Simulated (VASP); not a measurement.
# ZrHg (P4/mmm) in VASP: single point with PBEsol

Aim: the single point of ZrHg with PBEsol.

Everything below comes from runs of VASP 6.6.1. Logs are shortened: lines on timing, memory, paths and dates and some standing lists are left out, and cuts for length are marked.

## Step 1: The cell of the first run

It takes space group P4/mmm (No. 123, tetragonal). The conventional cell has a = 3.242 Å, b = 3.242 Å, c = 4.138 Å, α = 90.00°, β = 90.00°, γ = 90.00°. Within 4.2 Å of Zr (site symmetry 4/mmm) lie 8 Hg at 3.09 Å and 6 Zr at 3.24 to 4.14 Å. Hg (site symmetry 4/mmm) has 8 Zr at 3.09 Å and 6 Hg at 3.24 to 4.14 Å within 4.2 Å.

## Step 2: Single point, PBEsol (biaxial strain in the a-b plane: +4.5 %)

Contents of INCAR:

```
ALGO     = Normal         # electronic algorithm
EDIFF    = 1E-6           # SCF threshold, eV
ENCUT    = 500            # plane-wave cutoff, eV
GGA      = PS             # functional
GGA_COMPAT= F            
ISIF     = 2              # what is computed and relaxed
ISMEAR   = 0              # smearing method
LASPH    = T              # aspherical terms in the spheres
LCHARG   = F              # write CHGCAR
LREAL    = F              # projectors in reciprocal space
LWAVE    = F              # write WAVECAR
NBANDS   = 23             # bands
NELM     = 120            # most SCF steps
PREC     = Accurate       # precision mode
SIGMA    = 0.1            # smearing width, eV
```

Contents of KPOINTS:

```
k-points
0
Gamma
  14 14 10
```

Contents of POSCAR:

```
ZrHg
1.0
    3.2423706023      0.0000000000      0.0000000000
    0.0000000000      3.2423706023      0.0000000000
    0.0000000000      0.0000000000      4.1381572410
Zr Hg
1 1
Direct
    0.5000000000      0.5000000000      0.5000000000
    0.0000000000      0.0000000000      0.0000000000
```

Potentials or basis: VASP PAW PBE potentials, release 64 (Zr_sv, Hg_sv_GW).

Started as:

```
> cat potpaw_PBE.64/Zr_sv/POTCAR potpaw_PBE.64/Hg_sv_GW/POTCAR > POTCAR
> mpirun -np 1 vasp_std > vasp.out
```

OUTCAR:

```text
EDIFF = 1E-6
   ENCUT = 500
   GGA = PS
   ISIF = 2
   ISMEAR = 0
   LASPH = T
   LREAL = F
   NELM = 120
   PREC = Accurate

 ion  position               nearest neighbor table
   1  0.500  0.500  0.500-   2 3.09   2 3.09   2 3.09   2 3.09   2 3.09   2 3.09   2 3.09   2 3.09

   2  0.000  0.000  0.000-   1 3.09   1 3.09   1 3.09   1 3.09   1 3.09   1 3.09   1 3.09   1 3.09

  LATTYP: Found a simple tetragonal cell.
 ALAT       =     3.2423706023
 C/A-ratio  =     1.2762752161

  Lattice vectors:

 A1 = (   3.2423706023,   0.0000000000,   0.0000000000)
 A2 = (   0.0000000000,   3.2423706023,   0.0000000000)
 A3 = (   0.0000000000,   0.0000000000,   4.1381572410)

Analysis of symmetry for initial positions (statically):
=====================================================================
 Subroutine PRICEL returns:
 Original cell was already a primitive cell.

 Routine SETGRP: Setting up the symmetry group for a
 simple tetragonal supercell.

 Subroutine GETGRP returns: Found 16 space group operations
 (whereof 16 operations were pure point group operations)
 out of a pool of 16 trial point group operations.

The static configuration has the point symmetry D_4h.

Analysis of symmetry for dynamics (positions and initial velocities):
=====================================================================
 Subroutine PRICEL returns:
 Original cell was already a primitive cell.

 Routine SETGRP: Setting up the symmetry group for a
 simple tetragonal supercell.

 Subroutine GETGRP returns: Found 16 space group operations
 (whereof 16 operations were pure point group operations)
 out of a pool of 16 trial point group operations.

The dynamic configuration has the point symmetry D_4h.

 Subroutine INISYM returns: Found 16 space group operations
 (whereof 16 operations are pure point group operations),
 and found     1 'primitive' translations

----------------------------------------------------------------------------------------

                                     Primitive cell

  volume of cell :      43.5043

  direct lattice vectors                    reciprocal lattice vectors
     3.242370602  0.000000000  0.000000000     0.308416317  0.000000000  0.000000000
     0.000000000  3.242370602  0.000000000     0.000000000  0.308416317  0.000000000
     0.000000000  0.000000000  4.138157241     0.000000000  0.000000000  0.241653456
[... 80 lines left out ...]
   LSORBIT =      F    spin-orbit coupling
   LASPH  =      T    aspherical Exc in radial PAW
   ENCUT  =  500.0 eV  36.75 Ry    6.06 a.u.   5.91  5.91  7.54*2*pi/ulx,y,z
   NELM   =    120;   NELMIN=  2; NELMDL= -5     # of ELM steps
   EDIFF  = 0.1E-05   stopping-criterion for ELM
   LREAL  =      F    real-space projection
   EDIFFG = 0.1E-04   stopping-criterion for IOM
   NSW    =      0    number of steps for IOM
   IBRION =     -1    ionic relax: 0-MD 1-quasi-New 2-CG
   NFREE  =      0    steps in history (QN), initial steepest desc. (CG)
   ISIF   =      2    stress and relaxation
   ISYM   =      2    0-nonsym 1-usesym 2-fastsym
   POTIM  = 0.5000    time-step for ionic-motion
   TEBEG  =    0.0;   TEEND  =   0.0 temperature during run
   PSTRESS=    0.0 pullay stress
   NELECT =      32.0000    total number of electrons
   NUPDOWN=      -1.0000    fix difference up-down
   EMIN   =  10.00;   EMAX   =-10.00  energy-range for DOS
   EFERMI =   0.00;   METHOD = LEGACY
   ISMEAR =     0;   SIGMA  =   0.10  broadening in eV -4-tet -1-fermi 0-gaus
   EFERMI_NEDOS =   21; number of points for ismear=-14 and -15
   IALGO  =     38    algorithm
   IMIX   =      4    mixing-type and parameters
     AMIX     =   0.40;   BMIX     =  1.00
     AMIX_MAG =   1.60;   BMIX_MAG =  1.00
  volume/ion in A,a.u.               =      21.75       146.79
  Fermi-wavevector in a.u.,A,eV,Ry     =   1.477795  2.792627 29.713447  2.183877
  Thomas-Fermi vector in A             =   2.592155
   LORBIT       =      0    0 simple, 1 ext, 2 COOP (PROOUT), +10 PAW based schemes
   GGA     = PS    functional components
   LHFCALC =     F    Hartree Fock is set to
   AEXX    =    0.0000 exact exchange contribution
   IVDW    =     0    specifies the selected vdW correction
   LEPSILON=     F    determine dielectric tensor
   LRPA    =     F    only Hartree local field effects (RPA)
 non-spin polarized calculation
 Gauss-broadening in eV      SIGMA  =   0.10
  energy-cutoff  :      500.00
  volume of cell :       43.50
 maximum number of plane-waves:      1136
 NGX is ok and might be reduce to    24
   NGX = 11   NGY = 11   NGZ = 15

 number of electron      31.9999984 magnetization

 Free energy of the ion-electron system (eV)
  ---------------------------------------------------
  ext. energy  EPLUGINS =         0.00000000
  ---------------------------------------------------
  free energy    TOTEN  =       -10.22344451 eV

  energy without entropy =      -10.21103634  energy(sigma->0) =      -10.21724042

 E-fermi :   8.2882     XC(G=0): -11.8163

 val. band max:        8.2860631217   @ k =   0.3571   0.2143   0.0000
 cond. band min:       8.2898202055   @ k =   0.2143   0.0714   0.0000
 fundamental gap:      0.0037570838
 Fermi energy:         8.2882308894

 k-point     1 :       0.0000    0.0000    0.0000
  band No.  band energies     occupation
      1    -107.1190      2.00000
      2     -55.3802      2.00000
      3     -55.3672      2.00000
      4     -55.3672      2.00000
      5     -40.6976      2.00000
      6     -18.8312      2.00000
[... 613 lines left out ...]
     22      16.4541      0.00000
     23      17.9810      0.00000

 [... further k-points ...]

------------------------ aborting loop because EDIFF is reached ----------------------------------------

  FORCE on cell =-STRESS in cart. coord.  units (eV):
  Direction    XX          YY          ZZ          XY          YZ          ZX
  --------------------------------------------------------------------------------------
  -------------------------------------------------------------------------------------
  Total       -1.8504182     -1.8504182     -1.4042418      0.0000000      0.0000000      0.0000000
  in kB      -68.1472239    -68.1472239    -51.7154369      0.0000000      0.0000000      0.0000000
  external PRESSURE =     -62.6699616 kB  Pullay stress =       0.0000000 kB

 VOLUME and BASIS-vectors are now :
 -----------------------------------------------------------------------------
  energy-cutoff  :      500.00
  volume of cell :       43.50
      direct lattice vectors                 reciprocal lattice vectors
     3.242370602  0.000000000  0.000000000     0.308416317  0.000000000  0.000000000
     0.000000000  3.242370602  0.000000000     0.000000000  0.308416317  0.000000000
     0.000000000  0.000000000  4.138157241     0.000000000  0.000000000  0.241653456

 POSITION                                       TOTAL-FORCE (eV/Angst)
 -----------------------------------------------------------------------------------
      1.62119      1.62119      2.06908         0.000000      0.000000      0.000000
      0.00000      0.00000      0.00000         0.000000      0.000000      0.000000
 -----------------------------------------------------------------------------------
    total drift:                                0.000000      0.000000     -0.000000

  FREE ENERGIE OF THE ION-ELECTRON SYSTEM (eV)
  ---------------------------------------------------
  free  energy   TOTEN  =       -10.2234445082 eV

  energy  without entropy=      -10.2110363412  energy(sigma->0) =      -10.21724042
```

Run time: 58 s. Hardware: 1 thread of Intel Xeon 6975P-C (Granite Rapids), shared host; peak memory 0.35 GiB.

What came out:

```
Free energy            : -10.2234 eV
Pressure               : -6.3 GPa
Band gap on the k mesh : zero (bands 16 and 17 overlap by 1.19 eV)
```

Caveat: the cell differs from its parent crystal (biaxial strain in the a-b plane: +4.5 %); the cell stands under tension; the PAW data sets were made with another functional, which shifts forces and pressure a little; spin-orbit coupling is left out, which moves the levels of the heavy elements.
